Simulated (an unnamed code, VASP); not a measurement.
# Cross-check of VN between VASP and the unnamed code

Aim: how closely do two programs agree when they are given the same cell, functional and k mesh? The cell comes out of the VASP series on this material, whose earlier steps may have relaxed, scaled or displaced it; both programs get it as it stands.

Main program and level: unnamed code; plane waves, with VASP 6.6.1 beside it; relaxation of cell and atoms at PBEsol.

## Step 1: Set-up

It takes space group Fm-3m (No. 225, cubic). Conventional cell: a = 4.076 Å, b = 4.076 Å, c = 4.076 Å, α = 90.00°, β = 90.00°, γ = 90.00°. V has 6 N at 2.04 Å nearest. Nearest to N lie 6 V at 2.04 Å. Farther neighbours and most contacts between anions are not listed.

Structure file:

```cif
data_structure
_symmetry_space_group_name_H-M 'P 1'
_symmetry_Int_Tables_number 1
_cell_length_a 2.8820
_cell_length_b 2.8820
_cell_length_c 2.8820
_cell_angle_alpha 60.000
_cell_angle_beta 60.000
_cell_angle_gamma 60.000
_cell_volume 16.93
loop_
_atom_site_label
_atom_site_type_symbol
_atom_site_fract_x
_atom_site_fract_y
_atom_site_fract_z
_atom_site_occupancy
V1 V 0.50000 0.50000 0.50000 1
N2 N 0.00000 0.00000 0.00000 1
```

## Step 2: unnamed code: relaxation of cell and atoms, PBEsol

The unnamed code runs on its default PAW (the set named soft_2) files.

The relaxed volume is the usual yardstick between codes: its relative difference is about their pressure difference at one cell divided by the bulk modulus.

File input.yaml:

```yaml
crystal:
  lattice:
    - [0.0, 2.0378993318, 2.0378993318]
    - [2.0378993318, 0.0, 2.0378993318]
    - [2.0378993318, 2.0378993318, 0.0]
  atoms:
    - { symbol: V, position: [0.5, 0.5, 0.5], spin: 2.0 }
    - { symbol: "N", position: [0.0, 0.0, 0.0] }
hamiltonian:
  xc: pbesol
  pseudopotentials: { kind: paw }
magnetization:
  spin_polarized: true
kpoints:
  mp_grid: { grid: [20, 20, 20] }
scf:
  occupations: { method: gaussian, width: 0.05 }
relax:
  f_tol: 0.01
  max_steps: 60
  cell: { stress_tol: 0.05 }
output:
  forces: true
  stress: true
```

Run with:

```bash
$ dft run input.yaml --threads 4 --pin off --max-ram 9216MiB --backend cpu --events-out ev --progress --plain --runs-dir out
```

Numbers of over 12 decimals in the logs are rounded to 6 here.

What it wrote:

```text
Engine: dft, aarch64-unknown-linux-gnu
Pseudopotentials: kind: paw
Pseudopotential: V, paw, valence charge 13, recommended cutoff 420 eV (normal), V.paw
Pseudopotential: N, paw, valence charge 5, recommended cutoff 420 eV (normal), N.paw
Functional definition: PBEsol
  exchange = pbesol_x
  correlation = pbesol_c
Crystal: 2 atoms, lattice volume = 16.927 Å³
Basis set: ecut = 420 eV, 331 PW (Γ), exchange–correlation on 40×40×40 points (8 copies of the dense FFT grid, shifted against one another)
Bands: 14, of which v1, the nominal top of the filled ones, is band 9 counted from 1 (8 counted from 0)
Symmetry: 48 space group operations
Space group: Fm-3m (ITA 225), of the structure as read, at distance tolerance 2.6e-5 Å
Magnetic group: BNS 225.116 (UNI 1618), of the structure as read, at distance tolerance 2.6e-5 Å
k-points: 256 of 8000
Non-local potential: V, projectors of the file, l = 0: 3, l = 1: 2, l = 2: 3, l = 3: 1
Non-local potential: N, projectors of the file, l = 0: 2, l = 1: 2, l = 2: 1
PAW form: soft (Blöchl's): semilocal exchange-correlation on the pseudo side does not see the compensation charge
PAW frozen core: V, regenerated for the run's functional, and the local potential with it (the file was generated under x = pbe(κ = 0.804, μ = 0.219515), c = pbe(β = 0.066725))
PAW frozen core: N, regenerated for the run's functional, and the local potential with it (the file was generated under x = pbe(κ = 0.804, μ = 0.219515), c = pbe(β = 0.066725))
PAW one-centre angular grid: V, 590 points (default); XC on 64 Gauss nodes
PAW one-centre angular grid: N, 110 points (default); XC on 64 Gauss nodes
Initial density: superposition of atomic densities (chi_scale 0.1, normalization cell, long waves kept (reshape's long-wave potential 0.00 eV rms))
Starting moments: Σ|m| = 2 μB on 1 of 2 sites
Initial wavefunctions: pseudopotential atomic-orbital guess
Functional: x = pbesol(κ = 0.804, μ = 0.123457), c = pbesol(β = 0.046)
SCF iter   1: F=—  HF=-3265.985097 eV  |F-HF|=—  |Δ(HF+E_count)|=         —  Δρ=8.46e-2 (↑8.46e-2 ↓4.96e-2)  dr2=1.88e0  dr2_m=3.61e-1  M=1.204 μB ∫|m|=1.297 μB  β_m=0.30  ethr=3.10e-3  ⟨swp⟩=4.2  Hψ=31656  notcnv=0
Mixer restart at iter 1: flushing history
preconditioner: auto → none  [metal: Δε(μ)=0.002 eV  Ē_g=11.825 eV  σ=0.050 eV  W_gap=0.02  n_scr=8 (ndim 8)  ℏωp=28.5 eV  f_vac=0.000  D(μ)=1.71/eV (n_scr^D=14)  sad-step TF]
SCF iter   2: F=—  HF=-3265.378971 eV  |F-HF|=—  |Δ(HF+E_count)|=   6.06e-1  Δρ=4.81e-2 (↑4.81e-2 ↓3.42e-2)  dr2=3.53e-1  dr2_m=1.90e-1  M=1.146 μB ∫|m|=1.255 μB  β_m=0.46  ethr=3.10e-3  ⟨swp⟩=2.0  Hψ=13542  notcnv=0  defer=317
SCF iter   3: F=—  HF=-3265.671975 eV  |F-HF|=—  |Δ(HF+E_count)|=   2.93e-1  Δρ=2.46e-2 (↑1.95e-2 ↓2.46e-2)  dr2=2.18e-2  dr2_m=6.49e-2  M=0.993 μB ∫|m|=1.110 μB  β_m=0.73  ethr=1.96e-3  ⟨swp⟩=2.0  Hψ=9242  notcnv=0  defer=316
SCF iter   4: F=—  HF=-3266.128893 eV  |F-HF|=—  |Δ(HF+E_count)|=         —  Δρ=5.16e-2 (↑5.16e-2 ↓3.45e-2)  dr2=8.77e-2  dr2_m=2.78e-1  M=0.273 μB ∫|m|=0.330 μB  β_m=0.73  ethr=1.21e-4  ⟨swp⟩=3.0  Hψ=17015  notcnv=0  defer=311
Mixer restart at iter 4: flushing history
SCF iter   5: F=—  HF=-3266.142232 eV  |F-HF|=—  |Δ(HF+E_count)|=   1.33e-2  Δρ=3.63e-2 (↑1.38e-2 ↓3.63e-2)  dr2=2.24e-1  dr2_m=6.47e-2  M=0.158 μB ∫|m|=0.198 μB  β_m=0.78  ethr=1.21e-4  ⟨swp⟩=3.1  Hψ=16803  notcnv=0  defer=322
SCF iter   6: F=—  HF=-3266.187348 eV  |F-HF|=—  |Δ(HF+E_count)|=   4.51e-2  Δρ=4.09e-2 (↑4.09e-2 ↓2.01e-2)  dr2=5.51e-1  dr2_m=3.21e-2  M=0.060 μB ∫|m|=0.080 μB  β_m=0.61  ethr=1.21e-4  ⟨swp⟩=3.2  Hψ=18711  notcnv=0  defer=357
SCF iter   7: F=—  HF=-3266.094805 eV  |F-HF|=—  |Δ(HF+E_count)|=   9.25e-2  Δρ=8.56e-4 (↑8.56e-4 ↓5.99e-4)  dr2=1.17e-4  dr2_m=5.07e-5  M=0.002 μB ∫|m|=0.007 μB  β_m=0.80  ethr=1.21e-4  ⟨swp⟩=3.0  Hψ=17880  notcnv=0  defer=368
SCF iter   8: F=—  HF=-3266.094775 eV  |F-HF|=—  |Δ(HF+E_count)|=   3.00e-5  Δρ=4.16e-4 (↑1.22e-4 ↓4.16e-4)  dr2=2.45e-5  dr2_m=8.46e-6  M=0.001 μB ∫|m|=0.003 μB  β_m=0.90  ethr=6.51e-7  ⟨swp⟩=2.5  Hψ=11126  notcnv=0  defer=368
SCF iter   9: F=—  HF=-3266.094783 eV  |F-HF|=—  |Δ(HF+E_count)|=   8.91e-6  Δρ=1.74e-4 (↑6.66e-5 ↓1.74e-4)  dr2=6.98e-6  dr2_m=6.32e-7  M=0.000 μB ∫|m|=0.001 μB  β_m=0.78  ethr=1.36e-7  ⟨swp⟩=2.5  Hψ=11467  notcnv=0  defer=368
SCF iter  10: F=—  HF=-3266.094782 eV  |F-HF|=—  |Δ(HF+E_count)|=   1.21e-6  Δρ=2.78e-5 (↑2.78e-5 ↓2.63e-5)  dr2=6.85e-8  dr2_m=9.51e-8  M=-0.000 μB ∫|m|=0.000 μB  β_m=0.85  ethr=3.88e-8  ⟨swp⟩=2.0  Hψ=9252  notcnv=0  defer=368
SCF iter  11: F=—  HF=-3266.094782 eV  |F-HF|=—  |Δ(HF+E_count)|=   3.87e-8  Δρ=7.65e-6 (↑7.65e-6 ↓6.50e-6)  dr2=1.91e-8  dr2_m=3.49e-9  M=-0.000 μB ∫|m|=0.000 μB  β_m=0.92  ethr=3.80e-10  ⟨swp⟩=2.0  Hψ=11565  notcnv=0  defer=368
SCF iter  12: F=—  HF=-3266.094782 eV  |F-HF|=—  |Δ(HF+E_count)|=   2.56e-9  Δρ=2.17e-6 (↑2.17e-6 ↓7.79e-7)  dr2=1.38e-9  dr2_m=1.14e-10  M=0.000 μB ∫|m|=0.000 μB  β_m=0.96  ethr=1.06e-10  ⟨swp⟩=2.4  Hψ=9719  notcnv=0  defer=368
SCF iter  13: F=-3266.094782 eV  HF=-3266.094782 eV  |F-HF|=1.18e-11  |Δ(HF+E_count)|=  5.41e-11  Δρ=2.29e-7 (↑2.29e-7 ↓6.96e-8)  dr2=1.47e-11  dr2_m=1.26e-12  M=0.000 μB ∫|m|=0.000 μB  ethr=7.65e-12  ⟨swp⟩=1.0  Hψ=18060  notcnv=0
WARN: the starting moments were not kept: the SCF closed with an absolute magnetisation of 2.8e-6 μB, where they sum to 2 μB in size (1 site). That is at most 0.1 of that sum. Measured as dr2_m measures the in/out step, that magnetisation stands 5.0e-12 eV from none, at or under the dr2_threshold of 1.0e-7 eV: it is no larger than a step whose dr2_m would equal this threshold. The system may hold no moment; this SCF  [...]
SCF 1 converged in 13 iterations: F = -3266.094782 eV  dr2 = 1.47e-11
  greatest PAW one-centre occupation: 1.000 electrons in one spin orbital (limit 2), on the V atom at site 0 (counted from 0), in its partial waves of l = 0
relax step   1: F+E_penalty+E_count = -3266.09478226 eV  Δ(F+E_penalty+E_count) = +0.000e0 eV  max|allowed force component| = 9.072e-29 eV/Å  Δτ_max = 0.0000 Å  P = -0.744 GPa  Ω = 16.927 Å³  (13 SCF iters, dr2 threshold 1.00e-7 eV, accepted)
[...]
relax step   2: F+E_penalty+E_count = -3266.09494872 eV  Δ(F+E_penalty+E_count) = -1.665e-4 eV  max|allowed force component| = 1.943e-29 eV/Å  Δτ_max = 0.0000 Å  P = -0.251 GPa  Ω = 16.903 Å³  energy of the carried Pulay correction = +9.196e-5 eV  (7 SCF iters, dr2 threshold 2.00e-7 eV, accepted)
[...]
relax step   3: F+E_penalty+E_count = -3266.09500512 eV  Δ(F+E_penalty+E_count) = -5.641e-5 eV  max|allowed force component| = 1.772e-29 eV/Å  Δτ_max = 0.0000 Å  P = -0.000 GPa  Ω = 16.891 Å³  energy of the carried Pulay correction = +1.387e-4 eV  (7 SCF iters, dr2 threshold 1.58e-7 eV, accepted)
[...]
relax step   4: F+E_penalty+E_count = -3266.09486474 eV  Δ(F+E_penalty+E_count) = +1.404e-4 eV  max|allowed force component| = 3.192e-29 eV/Å  Δτ_max = 0.0000 Å  P = -0.013 GPa  Ω = 16.891 Å³  stress off target by 1.26e-2 GPa  SCF on the basis re-selected at this cell (its energy is not comparable with the rows above)  (7 SCF iters)
basis re-selected at this cell: Δ(F+E_penalty+E_count) = +1.404e-4 eV, ΔP = -0.012 GPa vs the last step (what re-selecting the basis moved, of the pressure what is left beyond the Pulay correction that the steps carried, after the strain that the cell walked since its last selection, with what the two solves' SCF thresholds leave and, on support functions, any second-order correction that the steps lacked; it is no m [...]
SCF converged after 7 iterations
Magnetization: -0.0000 μB (9.0000 up, 9.0000 down)
Absolute magnetization: 0.0000 μB (∫|ρ↑−ρ↓|, with the PAW one-centre terms)
Spin contamination: 0.0000 ħ² per cell (⟨S²⟩ above its minimum at these occupations)
Per-site moments (μB) at R_I (Å): [(-1.5308369853487403e-9, 0.840035), (-7.904149298348413e-10, 0.840035)]
Free energy (F): -3266.094865 eV
Harris-Foulkes:  -3266.094865 eV  (|F-HF|=6.37e-12)
Internal energy: -3266.092939 eV  (E = F + TS)
E sigma→0 (E₀):  -3266.093902 eV
Entropy (-TS):   -0.001926 eV (-0.963 meV/atom)
Fermi energy:    19.126726 eV
--- Per-component energies (eV) ---
  E_band       = -91.828644
  E_kinetic    = 470.884268
  E_local      = -926.865199  (includes V_loc(G=0)·N_el)
  E_nonlocal   = 0.193834
  E_hartree    = 411.477387
  E_xc         = -190.759675
  E_vxc        = -243.273459  (∫ρ·V_xc dr)
  E_paw        = -1208.434972  (= ΣΔE_a)
  E_vpaw       = -215.723165  (= ΣTr[D̂ρ^β])
  E_aug_tail   = 0.000363  (compensation charges beyond the density's cutoff)
  E_ewald      = -1822.766723
  E_core_change = 0.177778  (= ΣΔE_core)
  E_smearing   = -0.001926  (= −TS)
  E_closure    = 0.000000  (closes the sum)
  Σ components = -3266.094865   (vs F -3266.094865, Δ=0.00e0)
--- Forces (eV/Å), atoms counted from 1 ---
  atom   1  V      0.00000000    -0.00000000    -0.00000000
  atom   2  N     -0.00000000     0.00000000     0.00000000
  max |Σ_I F_I| component: 6.24e-29 eV/Å
--- Stress (GPa, compression-positive) ---
       -0.012641      -0.000000      -0.000000
       -0.000000      -0.012641      -0.000000
       -0.000000      -0.000000      -0.012641
  P = ⅓ Tr σ = -0.0126 GPa (-0.126 kbar)
--- Relaxed structure (3 steps of the walk, 3 accepted, 1 SCFs on fresh bases) ---
  F+E_penalty+E_count = -3266.09486474 eV   max|allowed force component| = 3.192e-29 eV/Å   (the final SCF, on the basis selected at the relaxed cell)
  cell:  # Å, volume = 16.8908 Å³
    - [0, 2.036449, 2.036449]
    - [2.036449, 0, 2.036449]
    - [2.036449, 2.036449, 0]
  atoms:
    - { symbol: V, position: [0.5, 0.5, 0.5] }
    - { symbol: N, position: [0, 0, 0] }
```

Wall time 14 s (4 threads of Arm Neoverse N1, shared host); peak memory 0.45 GiB.

## Step 3: VASP: relaxation of cell and atoms, PBEsol

The same cell, functional, mesh and smearing now go to VASP, with its own data sets and cutoff.

Lines of VASP's logs that name or quote its potential files are left out.

File INCAR:

```
SYSTEM = VN
PREC = Accurate
ENCUT = 520
EDIFF = 1E-07
NELM = 100
ISMEAR = 0
SIGMA = 0.05
LREAL = .FALSE.
ALGO = Normal
GGA = PS
NBANDS = 18
ISPIN = 2
MAGMOM = 2 0
LASPH = .TRUE.
LMAXMIX = 4
LORBIT = 11
LWAVE = .FALSE.
LCHARG = .FALSE.
KPAR = 4
IBRION = 2
NSW = 50
ISIF = 3
EDIFFG = -0.005
```

File POSCAR:

```
VN
1.0
    0.0000000000      2.0378993318      2.0378993318
    2.0378993318      0.0000000000      2.0378993318
    2.0378993318      2.0378993318      0.0000000000
V N
1 1
Direct
    0.5000000000      0.5000000000      0.5000000000
    0.0000000000      0.0000000000      0.0000000000
```

File KPOINTS:

```
Automatic mesh
0
Gamma
20 20 20
0 0 0
```

PAW data sets: V_sv and N (PBE family, release 64).

Run with:

```bash
$ mpirun -np 4 vasp_std
```

What it wrote:

```text
[banner, memory and clock lines left out]
running    4 mpi-ranks, on    1 nodes
 distrk:  each k-point on    1 cores,    4 groups
 distr:  one band on    1 cores,    1 groups

 POSCAR found type information on POSCAR V N
 POSCAR found :  2 types and       2 ions
|                                                                             |
|               ----> ADVICE to this user running VASP <----                  |
|                                                                             |
|     You enforced a specific xc type in the INCAR file but a different       |
|     [... a line on the potential file left out ...]
|     I HOPE YOU KNOW WHAT YOU ARE DOING!                                     |
|                                                                             |

 LDA part: xc-table for (Slater+PW92), standard interpolation
 POSCAR, INCAR and KPOINTS ok, starting setup
 FFT: planning ... GRIDC
 FFT: planning ... GRID_SOFT
 FFT: planning ... GRID
 WAVECAR not read
 entering main loop
       N       E                     dE             d eps       ncg     rms          rms(c)
DAV:   1     0.159071398239E+03    0.15907E+03   -0.10634E+04 18488   0.117E+03
DAV:   2    -0.199567810375E+02   -0.17903E+03   -0.17086E+03 19388   0.356E+02
DAV:   3    -0.251573600068E+02   -0.52006E+01   -0.51496E+01 19576   0.651E+01
DAV:   4    -0.251857070699E+02   -0.28347E-01   -0.28339E-01 19572   0.518E+00
DAV:   5    -0.251858752650E+02   -0.16820E-03   -0.16819E-03 19494   0.385E-01    0.338E+01
DAV:   6    -0.214425984371E+02    0.37433E+01   -0.15763E+01 22590   0.522E+01    0.940E+00
DAV:   7    -0.207104063097E+02    0.73219E+00   -0.50945E+00 19156   0.246E+01    0.106E+01
DAV:   8    -0.205802147272E+02    0.13019E+00   -0.66610E-01 18826   0.100E+01    0.149E+00
DAV:   9    -0.205638244257E+02    0.16390E-01   -0.52409E-02 19174   0.270E+00    0.698E-01
DAV:  10    -0.205635488271E+02    0.27560E-03   -0.46758E-03 19622   0.675E-01    0.330E-01
DAV:  11    -0.205629504909E+02    0.59834E-03   -0.96403E-04 19022   0.395E-01    0.137E-01
DAV:  12    -0.205629279222E+02    0.22569E-04   -0.19256E-04 19328   0.151E-01    0.453E-02
DAV:  13    -0.205629265840E+02    0.13382E-05   -0.17036E-05 20342   0.431E-02    0.159E-02
DAV:  14    -0.205629272015E+02   -0.61755E-06   -0.18971E-06 19068   0.116E-02    0.474E-03
DAV:  15    -0.205629271242E+02    0.77341E-07   -0.19689E-07 17030   0.404E-03
   1 F= -.20562927E+02 E0= -.20561964E+02  d E =-.205629E+02  mag=     0.0001
 curvature:   0.00 expect dE= 0.000E+00 dE for cont linesearch  0.000E+00
 trial: gam= 0.00000 g(F)=  0.961E-60 g(S)=  0.233E-06 ort = 0.000E+00 (trialstep = 0.100E+01)
 search vector abs. value=  0.233E-06
 reached required accuracy - stopping structural energy minimisation
```

(Continued in part 2 of 2.)

[Lines on the potential files, build, host, timing and source positions are cut from VASP's logs without a mark.]

[Logs are printed without paths, hosts, clocks, repeated set-up lines and the standing remarks that a program may print on its own settings, such as how far it seeks lower states.]

[Hosts, paths, dates, database ids (printed as entryN), source tags and the programs' standing remarks are cut or masked in the printed files.]
